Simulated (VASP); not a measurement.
# CsPdO3 (Pm-3m) in VASP: further runs

One crystal, CsPdO3, is run at these levels: PBEsol+D3(BJ), PBEsol; tasks: single point.

All numbers are computed with VASP 6.6.1; they aren't measurements. Logs are shortened: lines on timing, memory, paths and dates and some standing lists are left out, and cuts for length are marked.

### 1 The crystal as given

The structure is cubic, space group Pm-3m (No. 221). The conventional cell has a = 4.039 Å, b = 4.039 Å, c = 4.039 Å, α = 90.00°, β = 90.00°, γ = 90.00°. Around Cs (site symmetry m-3m) lie 12 O at 2.86 Å. Around Pd (site symmetry m-3m) lie 6 O at 2.02 Å. O (site symmetry 4/mmm) is surrounded by 2 Pd at 2.02 Å.

The cell comes from a database or a generator and needn't be the stable form of this composition.

### 2 Single point, PBEsol+D3(BJ)

INCAR reads:

```
PREC = Accurate ; ENCUT = 520
EDIFF = 1E-6 ; ISMEAR = -1
SIGMA = 0.1 ; LREAL = False
LASPH = True ; NELM = 60
ALGO = Normal ; ISIF = 2
LWAVE = False ; LCHARG = False
GGA = PS ; IVDW = 12
NBANDS = 26
```

KPOINTS reads:

```
regular mesh
0
Gamma
  6 6 6
```

POSCAR reads:

```
CsPdO3
1.0
    4.0388468174      0.0000000000      0.0000000000
    0.0000000000      4.0388468174      0.0000000000
    0.0000000000      0.0000000000      4.0388468174
Cs Pd O
1 1 3
Direct
    0.0000000000      0.0000000000      0.0000000000
    0.5000000000      0.5000000000      0.5000000000
    0.5000000000      0.5000000000      0.0000000000
    0.5000000000      0.0000000000      0.5000000000
    0.0000000000      0.5000000000      0.5000000000
```

Potentials or basis: VASP PAW PBE potentials, release 64 (Cs_sv, Pd, O).

Launch:

```
cat potpaw_PBE.64/Cs_sv/POTCAR potpaw_PBE.64/Pd/POTCAR potpaw_PBE.64/O/POTCAR > POTCAR
mpirun -np 1 vasp_std > vasp.out
```

OUTCAR:

```text
PREC = Accurate
   ENCUT = 520
   EDIFF = 1E-6
   ISMEAR = -1
   LREAL = False
   LASPH = True
   NELM = 60
   ISIF = 2
   GGA = PS
   IVDW = 12
 IVDW          = 12

 ion  position               nearest neighbor table
   1  0.000  0.000  0.000-
   2  0.500  0.500  0.500-   3 2.02   4 2.02   5 2.02   3 2.02   4 2.02   5 2.02
   3  0.500  0.500  0.000-   2 2.02   2 2.02
   4  0.500  0.000  0.500-   2 2.02   2 2.02
   5  0.000  0.500  0.500-   2 2.02   2 2.02

  LATTYP: Found a simple cubic cell.
 ALAT       =     4.0388468174

  Lattice vectors:

 A1 = (   4.0388468174,   0.0000000000,   0.0000000000)
 A2 = (   0.0000000000,   4.0388468174,   0.0000000000)
 A3 = (   0.0000000000,   0.0000000000,   4.0388468174)

Analysis of symmetry for initial positions (statically):
=====================================================================
 Subroutine PRICEL returns:
 Original cell was already a primitive cell.

 Routine SETGRP: Setting up the symmetry group for a
 simple cubic supercell.

 Subroutine GETGRP returns: Found 48 space group operations
 (whereof 48 operations were pure point group operations)
 out of a pool of 48 trial point group operations.

The static configuration has the point symmetry O_h .

Analysis of symmetry for dynamics (positions and initial velocities):
=====================================================================
 Subroutine PRICEL returns:
 Original cell was already a primitive cell.

 Routine SETGRP: Setting up the symmetry group for a
 simple cubic supercell.

 Subroutine GETGRP returns: Found 48 space group operations
 (whereof 48 operations were pure point group operations)
 out of a pool of 48 trial point group operations.

The dynamic configuration has the point symmetry O_h .

 Subroutine INISYM returns: Found 48 space group operations
 (whereof 48 operations are pure point group operations),
 and found     1 'primitive' translations

----------------------------------------------------------------------------------------

                                     Primitive cell

  volume of cell :      65.8828

  direct lattice vectors                    reciprocal lattice vectors
[... 85 lines left out ...]
   LASPH  =      T    aspherical Exc in radial PAW
   ENCUT  =  520.0 eV  38.22 Ry    6.18 a.u.   7.51  7.51  7.51*2*pi/ulx,y,z
   NELM   =     60;   NELMIN=  2; NELMDL= -5     # of ELM steps
   EDIFF  = 0.1E-05   stopping-criterion for ELM
   LREAL  =      F    real-space projection
   EDIFFG = 0.1E-04   stopping-criterion for IOM
   NSW    =      0    number of steps for IOM
   IBRION =     -1    ionic relax: 0-MD 1-quasi-New 2-CG
   NFREE  =      0    steps in history (QN), initial steepest desc. (CG)
   ISIF   =      2    stress and relaxation
   ISYM   =      2    0-nonsym 1-usesym 2-fastsym
   POTIM  = 0.5000    time-step for ionic-motion
   TEBEG  =    0.0;   TEEND  =   0.0 temperature during run
   PSTRESS=    0.0 pullay stress
   NELECT =      37.0000    total number of electrons
   NUPDOWN=      -1.0000    fix difference up-down
   EMIN   =  10.00;   EMAX   =-10.00  energy-range for DOS
   EFERMI =   0.00;   METHOD = LEGACY
   ISMEAR =    -1;   SIGMA  =   0.10  broadening in eV -4-tet -1-fermi 0-gaus
   EFERMI_NEDOS =   21; number of points for ismear=-14 and -15
   IALGO  =     38    algorithm
   IMIX   =      4    mixing-type and parameters
     AMIX     =   0.40;   BMIX     =  1.00
     AMIX_MAG =   1.60;   BMIX_MAG =  1.00
  volume/ion in A,a.u.               =      13.18        88.92
  Fermi-wavevector in a.u.,A,eV,Ry     =   1.350677  2.552409 24.821477  1.824327
  Thomas-Fermi vector in A             =   2.478161
   LORBIT       =      0    0 simple, 1 ext, 2 COOP (PROOUT), +10 PAW based schemes
   GGA     = PS    functional components
   LHFCALC =     F    Hartree Fock is set to
   AEXX    =    0.0000 exact exchange contribution
   IVDW    =    12    specifies the selected vdW correction
   LEPSILON=     F    determine dielectric tensor
   LRPA    =     F    only Hartree local field effects (RPA)
 non-spin polarized calculation
  energy-cutoff  :      520.00
  volume of cell :       65.88
 maximum number of plane-waves:      1800
   NGX = 15   NGY = 15   NGZ = 15

 number of electron      36.9999981 magnetization

 Free energy of the ion-electron system (eV)
  ---------------------------------------------------
  ext. energy  EPLUGINS =         0.00000000
  ---------------------------------------------------
  free energy    TOTEN  =       -24.56070783 eV

  energy without entropy =      -24.38131519  energy(sigma->0) =      -24.47101151

 E-fermi :   3.7072     XC(G=0): -11.7385

 val. band max:        3.7054617770   @ k =   0.3333   0.3333   0.1667
 cond. band min:       3.7088398753   @ k =   0.3333   0.3333   0.3333
 fundamental gap:      0.0033780983
 Fermi energy:         3.7071769120

 k-point     1 :       0.0000    0.0000    0.0000
  band No.  band energies     occupation
      1     -15.8360      2.00000
      2     -13.1991      2.00000
      3     -13.1991      2.00000
      4     -12.9783      2.00000
      5      -2.5554      2.00000
      6      -2.5554      2.00000
[... 569 lines left out ...]
     25      16.7824      0.00000
     26      16.7828      0.00000

------------------------ aborting loop because EDIFF is reached ----------------------------------------

 Edisp (eV)   -1.14593

 E8    (eV) :    -0.7822

  FORCE on cell =-STRESS in cart. coord.  units (eV):
  Direction    XX          YY          ZZ          XY          YZ          ZX
  --------------------------------------------------------------------------------------
  -------------------------------------------------------------------------------------
  Total       0.15069     0.15069     0.15069    -0.00000    -0.00000    -0.00000
  in kB       3.66456     3.66456     3.66456    -0.00000    -0.00000    -0.00000
  external pressure =        3.66 kB  Pullay stress =        0.00 kB

 VOLUME and BASIS-vectors are now :
 -----------------------------------------------------------------------------
  energy-cutoff  :      520.00
  volume of cell :       65.88
      direct lattice vectors                 reciprocal lattice vectors
     4.038846817  0.000000000  0.000000000     0.247595426  0.000000000  0.000000000
     0.000000000  4.038846817  0.000000000     0.000000000  0.247595426  0.000000000
     0.000000000  0.000000000  4.038846817     0.000000000  0.000000000  0.247595426

 POSITION                                       TOTAL-FORCE (eV/Angst)
 -----------------------------------------------------------------------------------
      0.00000      0.00000      0.00000         0.000000      0.000000      0.000000
      2.01942      2.01942      2.01942         0.000000      0.000000      0.000000
      2.01942      2.01942      0.00000         0.000000      0.000000      0.000000
      2.01942      0.00000      2.01942         0.000000      0.000000      0.000000
      0.00000      2.01942      2.01942         0.000000      0.000000      0.000000
 -----------------------------------------------------------------------------------
    total drift:                                0.000000      0.000000     -0.000000

  FREE ENERGIE OF THE ION-ELECTRON SYSTEM (eV)
  ---------------------------------------------------
  free  energy   TOTEN  =       -25.7066360814 eV

  energy  without entropy=      -25.5272434347  energy(sigma->0) =      -25.61693976
```

OSZICAR:

```text
N       E                     dE             d eps       ncg     rms          rms(c)
DAV:   1     0.236153939350E+03    0.23615E+03   -0.19971E+04  1040   0.137E+03
DAV:   2    -0.197183326557E+02   -0.25587E+03   -0.24571E+03  1242   0.302E+02
DAV:   3    -0.343752774173E+02   -0.14657E+02   -0.14530E+02  1246   0.760E+01
DAV:   4    -0.344881944069E+02   -0.11292E+00   -0.11279E+00  1248   0.715E+00
DAV:   5    -0.344893253456E+02   -0.11309E-02   -0.11305E-02  1252   0.660E-01    0.293E+01
DAV:   6    -0.327197696556E+02    0.17696E+01   -0.52004E+01  1114   0.716E+01    0.470E+01
DAV:   7    -0.248139667478E+02    0.79058E+01   -0.17446E+01  1116   0.418E+01    0.796E+00
DAV:   8    -0.246122173042E+02    0.20175E+00   -0.26944E+00  1220   0.134E+01    0.360E+00
DAV:   9    -0.245798144336E+02    0.32403E-01   -0.37230E-01  1156   0.631E+00    0.180E+00
DAV:  10    -0.245616118871E+02    0.18203E-01   -0.46732E-02  1246   0.253E+00    0.849E-01
DAV:  11    -0.245621025350E+02   -0.49065E-03   -0.49791E-03  1344   0.560E-01    0.322E-01
DAV:  12    -0.245607111881E+02    0.13913E-02   -0.21510E-03  1204   0.550E-01    0.726E-02
DAV:  13    -0.245607149393E+02   -0.37512E-05   -0.32696E-04  1326   0.112E-01    0.135E-02
DAV:  14    -0.245607094384E+02    0.55008E-05   -0.14595E-05  1126   0.247E-02    0.107E-02
DAV:  15    -0.245607079025E+02    0.15360E-05   -0.49752E-06  1202   0.134E-02    0.325E-03
DAV:  16    -0.245607078321E+02    0.70387E-07   -0.91472E-07   588   0.975E-03
   1 F= -.25706636E+02 E0= -.25616940E+02  d E =-.179393E+00
```

stdout:

```text
POSCAR found type information on POSCAR CsPdO
 POSCAR found :  3 types and       5 ions
 scaLAPACK will be used
 -----------------------------------------------------------------------------
|                                                                             |
|                                                                             |
|     You enforced a specific xc type in the INCAR file but a different       |
|     I HOPE YOU KNOW WHAT YOU ARE DOING!                                     |
|                                                                             |
 -----------------------------------------------------------------------------

 LDA part: xc-table for (Slater+PW92), standard interpolation
 POSCAR, INCAR and KPOINTS ok, starting setup
 FFT: planning ... GRIDC
 FFT: planning ... GRID_SOFT
 FFT: planning ... GRID
 WAVECAR not read
 entering main loop
```

Wall time 55 s (1 thread of AMD EPYC 7R13, shared host); peak memory 0.17 GiB.

Results:

- Free energy: -25.7066 eV
- Pressure: 0.4 GPa
- Band gap on the k mesh: none (metal or under the smearing width)
- Dispersion energy per atom: -0.229 eV

Levels at points of the mesh, in eV from the Fermi level:
| k point | band 15 | band 16 | band 17 | band 18 | band 19 | band 20 | band 21 | band 22 |
| --- | --- | --- | --- | --- | --- | --- | --- | --- |
| (0.00, 0.00, 0.00) | -1.79 | -1.45 | -1.45 | -1.45 | -0.31 | -0.31 | -0.31 | 6.71 |
| (0.50, 0.00, 0.00) | -1.99 | -1.78 | -1.41 | -1.41 | 0.13 | 0.13 | 1.49 | 8.47 |
| (0.50, 0.50, 0.00) | -0.58 | -0.51 | -0.27 | -0.27 | -0.24 | -0.20 | 3.94 | 9.15 |
| (0.50, 0.50, 0.50) | -0.47 | -0.47 | 0.84 | 0.84 | 0.84 | 3.94 | 3.94 | 7.88 |

Caveat: the PAW data sets were made with another functional, which shifts forces and pressure a little; an odd number of electrons without spin polarisation forces a metal; a magnetic or distorted state may lie lower; pairwise dispersion overbinds metals, which lowers pressure and volume.

### 3 Single point, PBEsol

This run uses another cell than the first one, of 13.48 Å³/atom, 1.023 times its volume.

INCAR reads:

```
PREC     = Accurate       # precision mode
ENCUT    = 520            # plane-wave cutoff, eV
EDIFF    = 1E-6           # SCF threshold, eV
ISMEAR   = -1             # smearing method
SIGMA    = 0.1            # smearing width, eV
LREAL    = False          # projectors in reciprocal space
LASPH    = True           # aspherical terms in the spheres
NELM     = 80             # most SCF steps
ALGO     = Normal         # electronic algorithm
ISIF     = 2              # what is computed and relaxed
LWAVE    = False          # write WAVECAR
LCHARG   = False          # write CHGCAR
GGA      = PS             # functional
NBANDS   = 26             # bands
```

KPOINTS reads:

```
Automatic mesh
0
Gamma
  6 6 6
```

POSCAR, as its differences from that of step 2:

```diff
@@ -2,5 +2,5 @@
 1.0
-    4.0388468174      0.0000000000      0.0000000000
-    0.0000000000      4.0388468174      0.0000000000
-    0.0000000000      0.0000000000      4.0388468174
+    4.0691433430      0.0000000000      0.0000000000
+    0.0000000000      4.0691433430      0.0000000000
+    0.0000000000      0.0000000000      4.0691433430
 Cs Pd O
```

Potentials or basis: VASP PAW PBE potentials, release 64 (Cs_sv, Pd, O).

Launch:

```
cat potpaw_PBE.64/Cs_sv/POTCAR potpaw_PBE.64/Pd/POTCAR potpaw_PBE.64/O/POTCAR > POTCAR
mpirun -np 1 vasp_std > vasp.out
```

It took 60 s on 1 thread of AMD EPYC 7R13, shared host; peak memory 0.16 GiB.

The run converged. Its results:

```yaml
Free_energy: -24.5790 eV
Pressure: 0.3 GPa
Band_gap_on_the_k_mesh: none (metal or under the smearing width)
```

Levels at points of the mesh, in eV from the Fermi level:
```
           k point  band 14  band 15  band 16  band 17  band 18  band 19  band 20  band 21  band 22  band 23
(0.00, 0.00, 0.00)    -1.79    -1.79    -1.37    -1.37    -1.37    -0.30    -0.30    -0.30     6.76     6.76
(0.50, 0.00, 0.00)    -1.98    -1.88    -1.79    -1.34    -1.34     0.14     0.14     1.41     8.46     9.13
(0.50, 0.50, 0.00)    -0.57    -0.57    -0.47    -0.29    -0.25    -0.25    -0.19     3.81     9.07     9.81
(0.50, 0.50, 0.50)    -0.42    -0.42    -0.42     0.80     0.80     0.80     3.81     3.81     7.86     7.86
```

Caveat: the PAW data sets were made with another functional, which shifts forces and pressure a little; an odd number of electrons without spin polarisation forces a metal; a magnetic or distorted state may lie lower.
